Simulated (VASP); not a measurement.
# TaRe (Cmmm) in VASP: single point with PBEsol

Aim: the single point of TaRe with PBEsol.

Program: VASP 6.6.1. These are calculated values, not measurements. Logs are shortened: lines on timing, memory, paths and dates and some standing lists are left out, and cuts for length are marked.

### Step 1. The cell of the first run

The structure is orthorhombic, space group Cmmm (No. 65). Conventional cell: a = 3.193 Å, b = 4.579 Å, c = 4.444 Å, α = 90.00°, β = 90.00°, γ = 90.00°. Ta (site symmetry mmm) has 8 Re at 2.74 to 3.19 Å and 6 Ta at 2.79 to 3.19 Å within 3.6 Å. Within 3.6 Å of Re (site symmetry mmm) lie 8 Ta at 2.74 to 3.19 Å and 6 Re at 2.79 to 3.19 Å.

### Step 2. Single point, PBEsol

The input, INCAR:

```
ALGO = Fast
EDIFF = 1E-7
ENCUT = 520
GGA = PS
ISIF = 2
ISMEAR = 0
LASPH = True
LCHARG = False
LREAL = False
LWAVE = False
NBANDS = 16
NELM = 80
PREC = Accurate
SIGMA = 0.15
```

The input, KPOINTS:

```
k-points
0
Gamma
  20 20 12
```

The input, POSCAR:

```
TaRe
1.0
    1.5963327900     -2.2893158474      0.0000000000
    1.5963327900      2.2893158474      0.0000000000
    0.0000000000      0.0000000000      4.4440933868
Ta Re
1 1
Direct
    0.5000000000      0.5000000000      0.5000000000
    0.0000000000      0.0000000000      0.0000000000
```

Potentials or basis: VASP PAW PBE potentials, release 64 (Ta_pv, Re).

Command:

```bash
cat potpaw_PBE.64/Ta_pv/POTCAR potpaw_PBE.64/Re/POTCAR > POTCAR
mpirun -np 1 vasp_std > vasp.out
```

OUTCAR:

```text
EDIFF = 1E-7
   ENCUT = 520
   GGA = PS
   ISIF = 2
   ISMEAR = 0
   LASPH = True
   LREAL = False
   NELM = 80
   PREC = Accurate

 ion  position               nearest neighbor table
   1  0.500  0.500  0.500-   2 2.74   2 2.74   2 2.74   2 2.74   2 3.19   2 3.19   2 3.19   2 3.19

   2  0.000  0.000  0.000-   1 2.74   1 2.74   1 2.74   1 2.74   1 3.19   1 3.19   1 3.19   1 3.19

  LATTYP: Found a base centered orthorhombic cell.
 ALAT       =     3.1926655800
 B/A-ratio  =     1.4341093923
 C/A-ratio  =     1.3919695864

  Lattice vectors:

 A1 = (   1.5963327900,  -2.2893158474,   0.0000000000)
 A2 = (   1.5963327900,   2.2893158474,   0.0000000000)
 A3 = (   0.0000000000,   0.0000000000,   4.4440933868)

Analysis of symmetry for initial positions (statically):
=====================================================================
 Subroutine PRICEL returns:
 Original cell was already a primitive cell.

 Routine SETGRP: Setting up the symmetry group for a
 base centered orthorhombic supercell.

 Subroutine GETGRP returns: Found  8 space group operations
 (whereof  8 operations were pure point group operations)
 out of a pool of  8 trial point group operations.

The static configuration has the point symmetry D_2h.

Analysis of symmetry for dynamics (positions and initial velocities):
=====================================================================
 Subroutine PRICEL returns:
 Original cell was already a primitive cell.

 Routine SETGRP: Setting up the symmetry group for a
 base centered orthorhombic supercell.

 Subroutine GETGRP returns: Found  8 space group operations
 (whereof  8 operations were pure point group operations)
 out of a pool of  8 trial point group operations.

The dynamic configuration has the point symmetry D_2h.

 Subroutine INISYM returns: Found  8 space group operations
 (whereof  8 operations are pure point group operations),
 and found     1 'primitive' translations

----------------------------------------------------------------------------------------

                                     Primitive cell

  volume of cell :      32.4820

  direct lattice vectors                    reciprocal lattice vectors
     1.596332790 -2.289315847  0.000000000     0.313217897 -0.218405862  0.000000000
     1.596332790  2.289315847  0.000000000     0.313217897  0.218405862  0.000000000
     0.000000000  0.000000000  4.444093387     0.000000000  0.000000000  0.225017774

  length of vectors
     2.790921967  2.790921967  4.444093387     0.381846267  0.381846267  0.225017774

[... 77 lines left out ...]
   LASPH  =      T    aspherical Exc in radial PAW
   ENCUT  =  520.0 eV  38.22 Ry    6.18 a.u.   5.19  5.19  8.26*2*pi/ulx,y,z
   NELM   =     80;   NELMIN=  2; NELMDL= -5     # of ELM steps
   EDIFF  = 0.1E-06   stopping-criterion for ELM
   LREAL  =      F    real-space projection
   EDIFFG = 0.1E-05   stopping-criterion for IOM
   NSW    =      0    number of steps for IOM
   IBRION =     -1    ionic relax: 0-MD 1-quasi-New 2-CG
   NFREE  =      0    steps in history (QN), initial steepest desc. (CG)
   ISIF   =      2    stress and relaxation
   ISYM   =      2    0-nonsym 1-usesym 2-fastsym
   POTIM  = 0.5000    time-step for ionic-motion
   TEBEG  =    0.0;   TEEND  =   0.0 temperature during run
   PSTRESS=    0.0 pullay stress
   NELECT =      18.0000    total number of electrons
   NUPDOWN=      -1.0000    fix difference up-down
   EMIN   =  10.00;   EMAX   =-10.00  energy-range for DOS
   EFERMI =   0.00;   METHOD = LEGACY
   ISMEAR =     0;   SIGMA  =   0.15  broadening in eV -4-tet -1-fermi 0-gaus
   EFERMI_NEDOS =   21; number of points for ismear=-14 and -15
   IALGO  =     68    algorithm
   IMIX   =      4    mixing-type and parameters
     AMIX     =   0.40;   BMIX     =  1.00
     AMIX_MAG =   1.60;   BMIX_MAG =  1.00
  volume/ion in A,a.u.               =      16.24       109.60
  Fermi-wavevector in a.u.,A,eV,Ry     =   1.344678  2.541073 24.601487  1.808158
  Thomas-Fermi vector in A             =   2.472652
   LORBIT       =      0    0 simple, 1 ext, 2 COOP (PROOUT), +10 PAW based schemes
   GGA     = PS    functional components
   LHFCALC =     F    Hartree Fock is set to
   AEXX    =    0.0000 exact exchange contribution
   IVDW    =     0    specifies the selected vdW correction
   LEPSILON=     F    determine dielectric tensor
   LRPA    =     F    only Hartree local field effects (RPA)
 non-spin polarized calculation
 RMM-DIIS sequential band-by-band and
 Gauss-broadening in eV      SIGMA  =   0.15
  energy-cutoff  :      520.00
  volume of cell :       32.48
 maximum number of plane-waves:       888
 NGX is ok and might be reduce to    24
   NGX = 11   NGY = 11   NGZ = 17

 number of electron      18.0000000 magnetization

 Free energy of the ion-electron system (eV)
  ---------------------------------------------------
  ext. energy  EPLUGINS =         0.00000000
  ---------------------------------------------------
  free energy    TOTEN  =       -26.30055061 eV

  energy without entropy =      -26.28927516  energy(sigma->0) =      -26.29491288

 E-fermi :   6.9867     XC(G=0): -13.2798

 val. band max:        6.9842194295   @ k =  -0.3000   0.1500   0.3333
 cond. band min:       6.9897877147   @ k =   0.2500   0.2500   0.0833
 fundamental gap:      0.0055682852
 Fermi energy:         6.9866591104

 k-point     1 :       0.0000    0.0000    0.0000
  band No.  band energies     occupation
      1     -27.2900      2.00000
      2     -26.7182      2.00000
      3     -26.5202      2.00000
      4      -2.4302      2.00000
      5       0.9747      2.00000
      6       3.3959      2.00000
[... 433 lines left out ...]
      3     -26.6676      2.00000
      4       0.7216      2.00000
      5       2.9307      2.00000
      6       3.9324      2.00000
[... 8 lines left out ...]
     15      15.4333      0.00000
     16      18.2771      0.00000

 [... further k-points ...]
[... 5 lines left out ...]
  --------------------------------------------------------------------------------------
  -------------------------------------------------------------------------------------
  Total       -1.3442760     -1.1264018     -1.1307755      0.0000000      0.0000000      0.0000000
  in kB      -66.3065900    -55.5599202    -55.7756500      0.0000000      0.0000000      0.0000000
  external PRESSURE =     -59.2140534 kB  Pullay stress =       0.0000000 kB

 VOLUME and BASIS-vectors are now :
 -----------------------------------------------------------------------------
  energy-cutoff  :      520.00
  volume of cell :       32.48
      direct lattice vectors                 reciprocal lattice vectors
     1.596332790 -2.289315847  0.000000000     0.313217897 -0.218405862  0.000000000
     1.596332790  2.289315847  0.000000000     0.313217897  0.218405862  0.000000000
     0.000000000  0.000000000  4.444093387     0.000000000  0.000000000  0.225017774

 POSITION                                       TOTAL-FORCE (eV/Angst)
 -----------------------------------------------------------------------------------
      1.59633      0.00000      2.22205        -0.000000      0.000000      0.000000
      0.00000      0.00000      0.00000         0.000000      0.000000      0.000000
 -----------------------------------------------------------------------------------
    total drift:                                0.000000      0.000000     -0.000000

  FREE ENERGIE OF THE ION-ELECTRON SYSTEM (eV)
  ---------------------------------------------------
  free  energy   TOTEN  =       -26.3005506121 eV

  energy  without entropy=      -26.2892751577  energy(sigma->0) =      -26.29491288
```

stdout:

```text
POSCAR found type information on POSCAR TaRe
 POSCAR found :  2 types and       2 ions
 scaLAPACK will be used
 -----------------------------------------------------------------------------
|                                                                             |
|                                                                             |
|     You enforced a specific xc type in the INCAR file but a different       |
|     I HOPE YOU KNOW WHAT YOU ARE DOING!                                     |
|                                                                             |
 -----------------------------------------------------------------------------

 LDA part: xc-table for (Slater+PW92), standard interpolation
 POSCAR, INCAR and KPOINTS ok, starting setup
 FFT: planning ... GRIDC
 FFT: planning ... GRID_SOFT
 FFT: planning ... GRID
 WAVECAR not read
 entering main loop
```

It took 6.8 min on 1 thread of Intel Xeon Platinum 8488C (Sapphire Rapids), shared host; peak memory 0.53 GiB.

Results:

- Free energy: -26.3006 eV
- Pressure: -5.9 GPa
- Band gap on the k mesh: zero (bands 9 and 10 overlap by 3.36 eV)

Stress tensor (GPa, compression positive):
```
-6.63  0.00  0.00
 0.00 -5.56  0.00
 0.00  0.00 -5.58
```

Levels at points of the mesh, in eV from the Fermi level:
| k point | band 5 | band 6 | band 7 | band 8 | band 9 | band 10 | band 11 | band 12 | band 13 | band 14 |
| --- | --- | --- | --- | --- | --- | --- | --- | --- | --- | --- |
| (0.00, 0.00, 0.00) | -6.01 | -3.59 | -1.54 | -1.25 | -0.50 | 1.06 | 1.13 | 1.14 | 3.39 | 4.14 |
| (0.50, 0.00, 0.00) | -4.17 | -3.43 | -2.43 | -2.43 | -1.68 | 0.47 | 1.57 | 3.11 | 4.71 | 5.43 |
| (0.50, 0.50, 0.00) | -5.61 | -5.52 | -3.54 | 0.50 | 2.26 | 3.40 | 3.43 | 5.02 | 5.62 | 7.45 |
| (0.00, 0.00, 0.50) | -6.58 | -3.13 | -2.20 | -1.27 | -0.83 | 0.17 | 0.27 | 0.98 | 2.78 | 2.84 |
| (0.50, 0.00, 0.50) | -5.94 | -3.74 | -3.02 | 0.39 | 1.20 | 1.32 | 1.35 | 3.54 | 4.41 | 5.00 |
| (0.50, 0.50, 0.50) | -4.01 | -3.89 | -3.17 | -1.41 | -0.71 | 0.42 | 1.27 | 3.49 | 7.14 | 7.24 |

Caveat: the cell stands under tension; the PAW data sets were made with another functional, which shifts forces and pressure a little; spin-orbit coupling is left out, which moves the levels of the heavy elements.
